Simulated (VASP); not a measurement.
# Li2Mg (P-3m1) in VASP: further runs

The runs below take Li2Mg through single point, with PBEsol.

Program: VASP 6.6.1. These are calculated values, not measurements. Logs are shortened: lines on timing, memory, paths and dates and some standing lists are left out, and cuts for length are marked.

### Step 1. The structure

The structure is trigonal, space group P-3m1 (No. 164). The conventional cell has a = 3.027 Å, b = 3.027 Å, c = 14.735 Å, α = 90.00°, β = 90.00°, γ = 120.00°. Around Li (site symmetry 3m) lie 12 Li at 2.99 to 3.03 Å. Li (site symmetry 3m) is surrounded by 3 Mg at 2.99 Å and 9 Li at 2.99 to 3.03 Å. Around Mg (site symmetry 3m) lie 3 Li at 2.99 Å and 9 Mg at 3.03 to 3.10 Å.

The cell comes from a database or a generator and needn't be the stable form of this composition.

### Step 2. Single point, PBEsol

Contents of INCAR:

```
PREC = Accurate ; ENCUT = 520
EDIFF = 1E-6 ; ISMEAR = -1
SIGMA = 0.1 ; LREAL = F
LASPH = T ; NELM = 80
ALGO = Normal ; ISIF = 2
LWAVE = F ; LCHARG = T
GGA = PS ; LELF = T
LVHAR = T ; NBANDS = 17
```

Contents of KPOINTS:

```
regular mesh
0
Gamma
  9 9 2
```

Contents of POSCAR:

```
Li2Mg
1.0
    3.0265943054      0.0000000000      0.0000000000
   -1.5132966664      2.6211074349      0.0000000000
    0.0000000000      0.0000000000     14.7352721751
Li Mg
4 2
Direct
    0.3333333333      0.6666666667      0.9162520000
    0.6666666667      0.3333333333      0.7515150000
    0.3333333333      0.6666666667      0.2484850000
    0.6666666667      0.3333333333      0.0837480000
    0.3333333333      0.6666666667      0.5868170000
    0.6666666667      0.3333333333      0.4131830000
```

Potentials or basis: VASP PAW PBE potentials, release 64 (Li_sv, Mg).

The run is started by

```console
$ cat potpaw_PBE.64/Li_sv/POTCAR potpaw_PBE.64/Mg/POTCAR > POTCAR
$ mpirun -np 1 vasp_std > vasp.out
```

OUTCAR:

```text
PREC = Accurate
   ENCUT = 520
   EDIFF = 1E-6
   ISMEAR = -1
   LREAL = F
   LASPH = T
   NELM = 80
   ISIF = 2
   GGA = PS

 ion  position               nearest neighbor table
   1  0.333  0.667  0.916-
   2  0.667  0.333  0.752-   5 2.99   5 2.99   5 2.99
   3  0.333  0.667  0.248-   6 2.99   6 2.99   6 2.99
   4  0.667  0.333  0.084-
   5  0.333  0.667  0.587-   2 2.99   2 2.99   2 2.99   6 3.10   6 3.10   6 3.10
   6  0.667  0.333  0.413-   3 2.99   3 2.99   3 2.99   5 3.10   5 3.10   5 3.10

  LATTYP: Found a hexagonal cell.
 ALAT       =     3.0265943054
 C/A-ratio  =     4.8685983942

  Lattice vectors:

 A1 = (   3.0265943054,   0.0000000000,   0.0000000000)
 A2 = (  -1.5132966664,   2.6211074349,   0.0000000000)
 A3 = (   0.0000000000,   0.0000000000,  14.7352721751)

Analysis of symmetry for initial positions (statically):
=====================================================================
 Subroutine PRICEL returns:
 Original cell was already a primitive cell.

 Routine SETGRP: Setting up the symmetry group for a
 hexagonal supercell.

 Subroutine GETGRP returns: Found 12 space group operations
 (whereof 12 operations were pure point group operations)
 out of a pool of 24 trial point group operations.

The static configuration has the point symmetry D_3d.

Analysis of symmetry for dynamics (positions and initial velocities):
=====================================================================
 Subroutine PRICEL returns:
 Original cell was already a primitive cell.

 Routine SETGRP: Setting up the symmetry group for a
 hexagonal supercell.

 Subroutine GETGRP returns: Found 12 space group operations
 (whereof 12 operations were pure point group operations)
 out of a pool of 24 trial point group operations.

The dynamic configuration has the point symmetry D_3d.

 Subroutine INISYM returns: Found 12 space group operations
 (whereof 12 operations are pure point group operations),
 and found     1 'primitive' translations

----------------------------------------------------------------------------------------

                                     Primitive cell

  volume of cell :     116.8953

  direct lattice vectors                    reciprocal lattice vectors
     3.026594305  0.000000000  0.000000000     0.330404375  0.190759002  0.000000000
    -1.513296666  2.621107435  0.000000000     0.000000000  0.381518127  0.000000000
     0.000000000  0.000000000 14.735272175     0.000000000  0.000000000  0.067864373

  length of vectors
     3.026594305  3.026593958 14.735272175     0.381518083  0.381518127  0.067864373

  position of ions in fractional coordinates (direct lattice)
     0.333333333  0.666666667  0.916252000
     0.666666667  0.333333333  0.751515000
     0.333333333  0.666666667  0.248485000
     0.666666667  0.333333333  0.083748000
     0.333333333  0.666666667  0.586817000
     0.666666667  0.333333333  0.413183000

  ion indices of the primitive-cell ions
   primitive index   ion index
                 1           1
                 2           2
                 3           3
                 4           4
                 5           5
                 6           6

----------------------------------------------------------------------------------------

 KPOINTS: regular mesh

Automatic generation of k-mesh.
 Grid dimensions read from file:
 generate k-points for:    9    9    2

 Generating k-lattice:

  Cartesian coordinates                     Fractional coordinates (reciprocal lattice)
     0.036711597  0.021195445  0.000000000     0.111111111  0.000000000  0.000000000
     0.000000000  0.042390903  0.000000000     0.000000000  0.111111111  0.000000000
     0.000000000  0.000000000  0.033932186     0.000000000  0.000000000  0.500000000

  Length of vectors
     0.042390898  0.042390903  0.033932186

  Shift w.r.t. Gamma in fractional coordinates (k-lattice)
     0.000000000  0.000000000  0.000000000

 Subroutine IBZKPT returns following result:
 ===========================================

 Found     24 irreducible k-points:

 Following reciprocal coordinates:
            Coordinates               Weight
  0.000000  0.000000  0.000000      1.000000
  0.111111  0.000000  0.000000      6.000000
  0.222222 -0.000000  0.000000      6.000000
  0.333333  0.000000  0.000000      6.000000
  0.444444 -0.000000  0.000000      6.000000
  0.111111  0.111111  0.000000      6.000000
[... 16 lines left out ...]
  0.333333  0.222222  0.500000     12.000000
  0.333333  0.333333  0.500000      2.000000
   k-points           NKPTS =     24   k-points in BZ     NKDIM =     24   number of bands    NBANDS=     17
   number of dos      NEDOS =    301   number of ions     NIONS =      6
   total plane-waves  NPLWV =  64512
   dimension x,y,z NGX =    24 NGY =   24 NGZ =  112
   dimension x,y,z NGXF=    48 NGYF=   48 NGZF=  224
   ions per type =               4   2
   NGX,Y,Z   is equivalent  to a cutoff of  13.18, 13.18, 12.64 a.u.
   NGXF,Y,Z  is equivalent  to a cutoff of  26.37, 26.37, 25.27 a.u.
 SYSTEM =  unknown system
   PREC   = accura    normal or accurate (medium, high low for compatibility)
   ISTART =      0    job   : 0-new  1-cont  2-samecut
   ICHARG =      2    charge: 1-file 2-atom 10-const
   ISPIN  =      1    spin polarized calculation?
   LNONCOLLINEAR =      F non collinear calculations
   LSORBIT =      F    spin-orbit coupling
   LASPH  =      T    aspherical Exc in radial PAW
   ENCUT  =  520.0 eV  38.22 Ry    6.18 a.u.   5.63  5.63 27.40*2*pi/ulx,y,z
   NELM   =     80;   NELMIN=  2; NELMDL= -5     # of ELM steps
   EDIFF  = 0.1E-05   stopping-criterion for ELM
   LREAL  =      F    real-space projection
   EDIFFG = 0.1E-04   stopping-criterion for IOM
   NSW    =      0    number of steps for IOM
   IBRION =     -1    ionic relax: 0-MD 1-quasi-New 2-CG
   NFREE  =      0    steps in history (QN), initial steepest desc. (CG)
   ISIF   =      2    stress and relaxation
   ISYM   =      2    0-nonsym 1-usesym 2-fastsym
   POTIM  = 0.5000    time-step for ionic-motion
   TEBEG  =    0.0;   TEEND  =   0.0 temperature during run
   PSTRESS=    0.0 pullay stress
   NELECT =      16.0000    total number of electrons
   NUPDOWN=      -1.0000    fix difference up-down
   EMIN   =  10.00;   EMAX   =-10.00  energy-range for DOS
   EFERMI =   0.00;   METHOD = LEGACY
   ISMEAR =    -1;   SIGMA  =   0.10  broadening in eV -4-tet -1-fermi 0-gaus
   EFERMI_NEDOS =   21; number of points for ismear=-14 and -15
   IALGO  =     38    algorithm
   IMIX   =      4    mixing-type and parameters
     AMIX     =   0.40;   BMIX     =  1.00
     AMIX_MAG =   1.60;   BMIX_MAG =  1.00
  volume/ion in A,a.u.               =      19.48       131.47
  Fermi-wavevector in a.u.,A,eV,Ry     =   0.843689  1.594341  9.684780  0.711811
  Thomas-Fermi vector in A             =   1.958597
   LORBIT       =      0    0 simple, 1 ext, 2 COOP (PROOUT), +10 PAW based schemes
   GGA     = PS    functional components
   LHFCALC =     F    Hartree Fock is set to
   AEXX    =    0.0000 exact exchange contribution
   IVDW    =     0    specifies the selected vdW correction
   LEPSILON=     F    determine dielectric tensor
   LRPA    =     F    only Hartree local field effects (RPA)
 non-spin polarized calculation
  energy-cutoff  :      520.00
  volume of cell :      116.90
 maximum number of plane-waves:      3187
 NGX is ok and might be reduce to    24
   NGX = 11   NGY = 11   NGZ = 55

 number of electron      16.0000002 magnetization

 Free energy of the ion-electron system (eV)
  ---------------------------------------------------
  ext. energy  EPLUGINS =         0.00000000
  ---------------------------------------------------
  free energy    TOTEN  =       -11.36943849 eV

  energy without entropy =      -11.28933222  energy(sigma->0) =      -11.32938536

 E-fermi :   1.6314     XC(G=0):  -7.7872

 val. band max:        1.5643240542   @ k =   0.3333   0.3333   0.5000
 cond. band min:       1.7127615571   @ k =   0.4444  -0.0000   0.5000
 fundamental gap:      0.1484375029
 Fermi energy:         1.6314284574

 k-point     1 :       0.0000    0.0000    0.0000
  band No.  band energies     occupation
      1     -44.2445      2.00000
      2     -44.2335      2.00000
      3     -44.0596      2.00000
      4     -44.0595      2.00000
      5      -5.1125      2.00000
      6      -3.1760      2.00000
[... 9 lines left out ...]
     16      14.0284      0.00000
     17      14.0914      0.00000

 k-point     2 :       0.1111    0.0000    0.0000
  band No.  band energies     occupation
      1     -44.2425      2.00000
      2     -44.2320      2.00000
      3     -44.0578      2.00000
      4     -44.0578      2.00000
      5      -4.8451      2.00000
      6      -2.9251      2.00000
[... 9 lines left out ...]
     16      11.9710      0.00000
     17      12.4839      0.00000

 k-point     3 :       0.2222   -0.0000    0.0000
  band No.  band energies     occupation
      1     -44.2373      2.00000
      2     -44.2285      2.00000
      3     -44.0536      2.00000
      4     -44.0535      2.00000
      5      -4.0484      2.00000
      6      -2.1806      2.00000
[... 9 lines left out ...]
     16       9.8772      0.00000
     17      10.6507      0.00000

 k-point     4 :       0.3333    0.0000    0.0000
  band No.  band energies     occupation
      1     -44.2311      2.00000
      2     -44.2248      2.00000
      3     -44.0486      2.00000
      4     -44.0486      2.00000
      5      -2.7393      2.00000
      6      -0.9702      2.00000
[... 9 lines left out ...]
     16       7.8430      0.00000
     17       8.8364      0.00000
[... 343 lines left out ...]
      1     -44.2282      2.00000
      2     -44.2233      2.00000
      3     -44.0464      2.00000
      4     -44.0464      2.00000
      5      -1.9647      2.00000
      6      -0.2745      2.00000
[... 9 lines left out ...]
     16       6.8176      0.00000
     17       7.1916      0.00000

 k-point    23 :       0.3333    0.2222    0.5000
  band No.  band energies     occupation
      1     -44.2245      2.00000
      2     -44.2220      2.00000
      3     -44.0440      2.00000
      4     -44.0440      2.00000
      5      -0.1993      2.00000
      6       1.2733      1.94584
[... 9 lines left out ...]
     16       5.8359      0.00000
     17       6.7054      0.00000

 k-point    24 :       0.3333    0.3333    0.5000
  band No.  band energies     occupation
      1     -44.2224      2.00000
      2     -44.2224      2.00000
      3     -44.0431      2.00000
      4     -44.0431      2.00000
      5       1.5643      1.32347
      6       1.8106      0.28582
[... 9 lines left out ...]
     16       5.4773      0.00000
     17       6.3518      0.00000

------------------------ aborting loop because EDIFF is reached ----------------------------------------

  FORCE on cell =-STRESS in cart. coord.  units (eV):
  Direction    XX          YY          ZZ          XY          YZ          ZX
  --------------------------------------------------------------------------------------
  -------------------------------------------------------------------------------------
  Total        1.3527319      1.3527318      1.4321237      0.0000003      0.0000000      0.0000000
  in kB       18.5406569     18.5406552     19.6288071      0.0000034      0.0000000      0.0000000
  external PRESSURE =      18.9033731 kB  Pullay stress =       0.0000000 kB

 VOLUME and BASIS-vectors are now :
 -----------------------------------------------------------------------------
  energy-cutoff  :      520.00
  volume of cell :      116.90
      direct lattice vectors                 reciprocal lattice vectors
     3.026594305  0.000000000  0.000000000     0.330404375  0.190759002  0.000000000
    -1.513296666  2.621107435  0.000000000     0.000000000  0.381518127  0.000000000
     0.000000000  0.000000000 14.735272175     0.000000000  0.000000000  0.067864373

 POSITION                                       TOTAL-FORCE (eV/Angst)
 -----------------------------------------------------------------------------------
      0.00000      1.74740     13.50122        -0.000000     -0.000000     -0.001938
      1.51330      0.87370     11.07378         0.000000      0.000000      0.023129
      0.00000      1.74740      3.66149        -0.000000      0.000000     -0.023129
      1.51330      0.87370      1.23405        -0.000000      0.000000      0.001938
      0.00000      1.74740      8.64691        -0.000000      0.000000      0.180782
      1.51330      0.87370      6.08836         0.000000      0.000000     -0.180782
 -----------------------------------------------------------------------------------
    total drift:                                0.000000      0.000000      0.000000

  FREE ENERGIE OF THE ION-ELECTRON SYSTEM (eV)
  ---------------------------------------------------
  free  energy   TOTEN  =       -11.3694384870 eV

  energy  without entropy=      -11.2893322244  energy(sigma->0) =      -11.32938536
```

Run time: 31 s. Hardware: 1 thread of Intel Xeon Platinum 8488C (Sapphire Rapids), shared host; peak memory 0.25 GiB.

What came out:

```yaml
Free_energy: -11.3694 eV
Largest_force: 0.181 eV/Å
Band_gap_on_the_k_mesh: none (metal or under the smearing width)
```

Forces in eV/Å, atoms in the order of the input:
```
Li   0.000  0.000 -0.002
Li   0.000  0.000  0.023
Li   0.000  0.000 -0.023
Li   0.000  0.000  0.002
Mg   0.000  0.000  0.181
Mg   0.000  0.000 -0.181
```

Caveat: the cutoff is under 1.25 times the usual one of these potentials, so pressure, stress and relaxed cells hold a basis-set (Pulay) error; the PAW data sets were made with another functional, which shifts forces and pressure a little.

### Step 3. Single point, PBEsol

This run uses another cell than the first one, of 20.05 Å³/atom, 1.029 times its volume.

Contents of INCAR:

```
SYSTEM = Li2Mg
ALGO     = Normal         ! electronic algorithm
EDIFF    = 1E-6           ! SCF threshold, eV
ENCUT    = 520            ! plane-wave cutoff, eV
GGA      = PS             ! functional
ISIF     = 2              ! what is computed and relaxed
ISMEAR   = -1             ! smearing method
LASPH    = .TRUE.         ! aspherical terms in the spheres
LCHARG   = .FALSE.        ! write CHGCAR
LREAL    = .FALSE.        ! projectors in reciprocal space
LWAVE    = .FALSE.        ! write WAVECAR
NBANDS   = 17             ! bands
NELM     = 100            ! most SCF steps
PREC     = Accurate       ! precision mode
SIGMA    = 0.1            ! smearing width, eV
```

Contents of KPOINTS:

```
k-points
0
G
  9 9 2
  0 0 0
```

POSCAR, as its differences from that of step 2:

```diff
@@ -2,5 +2,5 @@
 1.0
-    3.0265943054      0.0000000000      0.0000000000
-   -1.5132966664      2.6211074349      0.0000000000
-    0.0000000000      0.0000000000     14.7352721751
+    3.0555586902      0.0000000000      0.0000000000
+   -1.5277788542      2.6461913268      0.0000000000
+    0.0000000000      0.0000000000     14.8762881326
 Li Mg
```

Potentials or basis: VASP PAW PBE potentials, release 64 (Li_sv, Mg).

The run is started by

```console
$ cat potpaw_PBE.64/Li_sv/POTCAR potpaw_PBE.64/Mg/POTCAR > POTCAR
$ mpirun -np 1 vasp_std > vasp.out
```

Wall time 34 s (1 thread of Intel Xeon Platinum 8488C (Sapphire Rapids), shared host); peak memory 0.25 GiB.

It converged, with:

```
Free energy            : -11.4031 eV
Largest force          : 0.153 eV/Å
Band gap on the k mesh : none (metal or under the smearing width)
```

Forces in eV/Å, atoms in the order of the input:
```
Li   0.000  0.000 -0.002
Li   0.000  0.000  0.006
Li   0.000  0.000 -0.006
Li   0.000  0.000  0.002
Mg   0.000  0.000  0.153
Mg   0.000  0.000 -0.153
```

Levels at points of the mesh, in eV from the Fermi level:
```
           k point  band 6  band 7  band 8  band 9  band 10  band 11
(0.00, 0.00, 0.00)   -4.74   -3.42   -2.33   -2.30    -0.46     1.41
(0.00, 0.00, 0.50)   -4.75   -3.25   -2.95   -1.42    -1.10     1.96
```

Caveat: the cutoff is under 1.25 times the usual one of these potentials, so pressure, stress and relaxed cells hold a basis-set (Pulay) error; the PAW data sets were made with another functional, which shifts forces and pressure a little.

(Part 1 of 2 ends here.)
